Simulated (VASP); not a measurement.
# Ni (Fm-3m) in VASP: a series of runs, part 2 of 2

VASP 6.6.1.

## 4. Single point, PBE, collinear spin, ferromagnetic start

File INCAR:

```
PREC = Accurate
ENCUT = 520
EDIFF = 1E-7
ISMEAR = -1
SIGMA = 0.05
LREAL = F
LASPH = T
NELM = 150
ALGO = Normal
ISIF = 2
LWAVE = F
LCHARG = F
ISPIN = 2
MAGMOM = 1
LORBIT = 11
LMAXMIX = 4
GGA = PE
NBANDS = 15
```

File KPOINTS:

```
regular mesh
0
Gamma
  10 10 10
```

File POSCAR:

```
Ni
1.0
    0.0000000000      1.7375729330      1.7375729330
    1.7375729330      0.0000000000      1.7375729330
    1.7375729330      1.7375729330      0.0000000000
Ni
1
Direct
    0.0000000000      0.0000000000      0.0000000000
```

Potentials or basis: VASP PAW PBE potentials, release 64 (Ni).

Command:

```console
> cat potpaw_PBE.64/Ni/POTCAR > POTCAR
> mpirun -np 1 vasp_std > vasp.out
```

OUTCAR:

```text
PREC = Accurate
   ENCUT = 520
   EDIFF = 1E-7
   ISMEAR = -1
   LREAL = F
   LASPH = T
   NELM = 150
   ISIF = 2
   ISPIN = 2
   LORBIT = 11
   GGA = PE

 ion  position               nearest neighbor table
   1  0.000  0.000  0.000-

  LATTYP: Found a face centered cubic cell.
 ALAT       =     3.4751458660

  Lattice vectors:

 A1 = (   0.0000000000,   1.7375729330,   1.7375729330)
 A2 = (   1.7375729330,   0.0000000000,   1.7375729330)
 A3 = (   1.7375729330,   1.7375729330,   0.0000000000)

Analysis of symmetry for initial positions (statically):
=====================================================================
 Subroutine PRICEL returns:
 Original cell was already a primitive cell.

 Routine SETGRP: Setting up the symmetry group for a
 face centered cubic supercell.

 Subroutine GETGRP returns: Found 48 space group operations
 (whereof 48 operations were pure point group operations)
 out of a pool of 48 trial point group operations.

The static configuration has the point symmetry O_h .

Analysis of symmetry for dynamics (positions and initial velocities):
=====================================================================
 Subroutine PRICEL returns:
 Original cell was already a primitive cell.
[... 623 lines left out ...]
      8      38.0661      0.00000
      9      38.0661      0.00000
     10      38.0661      0.00000
     11      41.2612      0.00000
     12      41.2612      0.00000
     13      41.2612      0.00000
     14      43.9045      0.00000
[... 403 lines left out ...]
      4       9.4478      0.99991
      5      10.0248      0.09416
      6      10.5027      0.00001
      7      24.3091      0.00000
      8      25.4485      0.00000
      9      27.2729      0.00000
     10      31.7316      0.00000
     11      36.3567      0.00000
     12      51.0348      0.00000
     13      51.5365      0.00000
     14      56.3146      0.00000
     15      57.6359      0.00000

 [... further k-points ...]
[... 5 lines left out ...]
  --------------------------------------------------------------------------------------
  -------------------------------------------------------------------------------------
  Total        0.5519137      0.5519137      0.5519137      0.0000000      0.0000000     -0.0000000
  in kB       84.2796351     84.2796351     84.2796351      0.0000000      0.0000000     -0.0000000
  external PRESSURE =      84.2796351 kB  Pullay stress =       0.0000000 kB

 VOLUME and BASIS-vectors are now :
 -----------------------------------------------------------------------------
  energy-cutoff  :      520.00
  volume of cell :       10.49
      direct lattice vectors                 reciprocal lattice vectors
     0.000000000  1.737572933  1.737572933    -0.287757705  0.287757705  0.287757705
     1.737572933  0.000000000  1.737572933     0.287757705 -0.287757705  0.287757705
     1.737572933  1.737572933  0.000000000     0.287757705  0.287757705 -0.287757705

 POSITION                                       TOTAL-FORCE (eV/Angst)
 -----------------------------------------------------------------------------------
      0.00000      0.00000      0.00000         0.000000     -0.000000      0.000000
 -----------------------------------------------------------------------------------
    total drift:                               -0.000000      0.000000      0.000000

  FREE ENERGIE OF THE ION-ELECTRON SYSTEM (eV)
  ---------------------------------------------------
  free  energy   TOTEN  =        -5.4688022414 eV

  energy  without entropy=       -5.4554691782  energy(sigma->0) =       -5.46213571

 total charge

# of ion       s       p       d       tot
------------------------------------------
    1        0.515   0.534   8.327   9.376

 magnetization (x)

# of ion       s       p       d       tot
------------------------------------------
    1       -0.004  -0.023   0.735   0.709
```

OSZICAR:

```text
N       E                     dE             d eps       ncg     rms          rms(c)
DAV:   1     0.335253731974E+02    0.33525E+02   -0.42270E+03  2986   0.872E+02
DAV:   2    -0.508885947192E+01   -0.38614E+02   -0.35842E+02  3128   0.165E+02
DAV:   3    -0.648638054420E+01   -0.13975E+01   -0.13873E+01  3401   0.310E+01
DAV:   4    -0.649423994526E+01   -0.78594E-02   -0.78581E-02  3445   0.222E+00
DAV:   5    -0.649431913059E+01   -0.79185E-04   -0.79185E-04  3601   0.204E-01    0.103E+01
DAV:   6    -0.576772920909E+01    0.72659E+00   -0.12500E+01  4031   0.395E+01    0.557E+00
DAV:   7    -0.548717335068E+01    0.28056E+00   -0.19661E+00  3614   0.142E+01    0.211E+00
DAV:   8    -0.547187037285E+01    0.15303E-01   -0.21069E-02  3706   0.102E+00    0.101E+00
DAV:   9    -0.546912530591E+01    0.27451E-02   -0.26632E-03  4465   0.348E-01    0.270E-01
DAV:  10    -0.546884091827E+01    0.28439E-03   -0.26262E-04  4642   0.950E-02    0.846E-02
DAV:  11    -0.546880124592E+01    0.39672E-04   -0.11544E-04  4284   0.795E-02    0.335E-02
DAV:  12    -0.546880216046E+01   -0.91454E-06   -0.17872E-06  3415   0.117E-02    0.128E-02
DAV:  13    -0.546880224140E+01   -0.80944E-07   -0.42810E-07  3944   0.687E-03
   1 F= -.54688022E+01 E0= -.54621357E+01  d E =-.133331E-01  mag=     0.7019
```

stdout:

```text
POSCAR found type information on POSCAR Ni
 POSCAR found :  1 types and       1 ions
 scaLAPACK will be used
 LDA part: xc-table for (Slater+PW92), standard interpolation
 POSCAR, INCAR and KPOINTS ok, starting setup
 FFT: planning ... GRIDC
 FFT: planning ... GRID_SOFT
 FFT: planning ... GRID
 WAVECAR not read
 entering main loop
```

It took 17 s on 1 thread of Intel Xeon 8259CL, shared host; peak memory 0.13 GiB.

Results:

| Item | Value |
| --- | --- |
| Free energy | -5.4688 eV |
| Pressure | 8.4 GPa |
| Net moment | 0.70 μB per cell |
| Site moments | Ni +0.71 μB |
| Valence electrons inside the program's atomic spheres | Ni 9.38 |

Levels at points of the mesh, in eV from the Fermi level:
Spin up:
| k point | band 3 | band 4 | band 5 | band 6 | band 7 | band 8 |
| --- | --- | --- | --- | --- | --- | --- |
| (0.00, 0.00, 0.00) | -2.59 | -2.59 | -1.35 | -1.35 | 24.02 | 28.16 |
| (0.50, 0.00, 0.00) | -2.57 | -0.66 | -0.66 | -0.38 | 5.88 | 22.49 |
| (0.50, 0.50, 0.00) | -0.60 | -0.53 | -0.53 | 2.45 | 9.51 | 15.14 |
Spin down:
```csv
k point,band 3,band 4,band 5,band 6,band 7,band 8
"(0.00, 0.00, 0.00)",-1.76,-1.76,-0.70,-0.70,23.87,28.15
"(0.50, 0.00, 0.00)",-1.89,-0.42,0.18,0.18,6.36,22.36
"(0.50, 0.50, 0.00)",0.08,0.43,0.43,2.43,9.80,15.18
```

Caveat: the cell stands under pressure.

## 5. Overview

| task | level | cell | k mesh | cutoff (eV) | gap on the mesh (eV) | pressure (GPa) | moment (μB) |
| --- | --- | --- | --- | --- | --- | --- | --- |
| relaxation of cell and atoms | PBEsol | relaxed to 20 GPa | 13 × 13 × 13 | 600 | none | 19.8 | 0.62 |
| relaxation of cell and atoms | PBEsol | relaxed to 30 GPa | 13 × 13 × 13 | 600 | none | 30.1 | 0.62 |
| single point | PBE | as given | 10 × 10 × 10 | 520 | none | 8.4 | 0.70 |

Alike in all rows: potentials or basis VASP PAW PBE potentials, release 64 (Ni); spin collinear, ferromagnetic start; smearing fermi-dirac 0.05 eV.

Caveats: the cell is relaxed towards a set pressure, so the run minimises the enthalpy, not the energy (at least some runs); the PAW data sets were made with another functional, which shifts forces and pressure a little (at least some runs); the cell stands under pressure (at least some runs).

Total energies depend on the potentials used, so only differences within one code and one set of settings carry meaning.
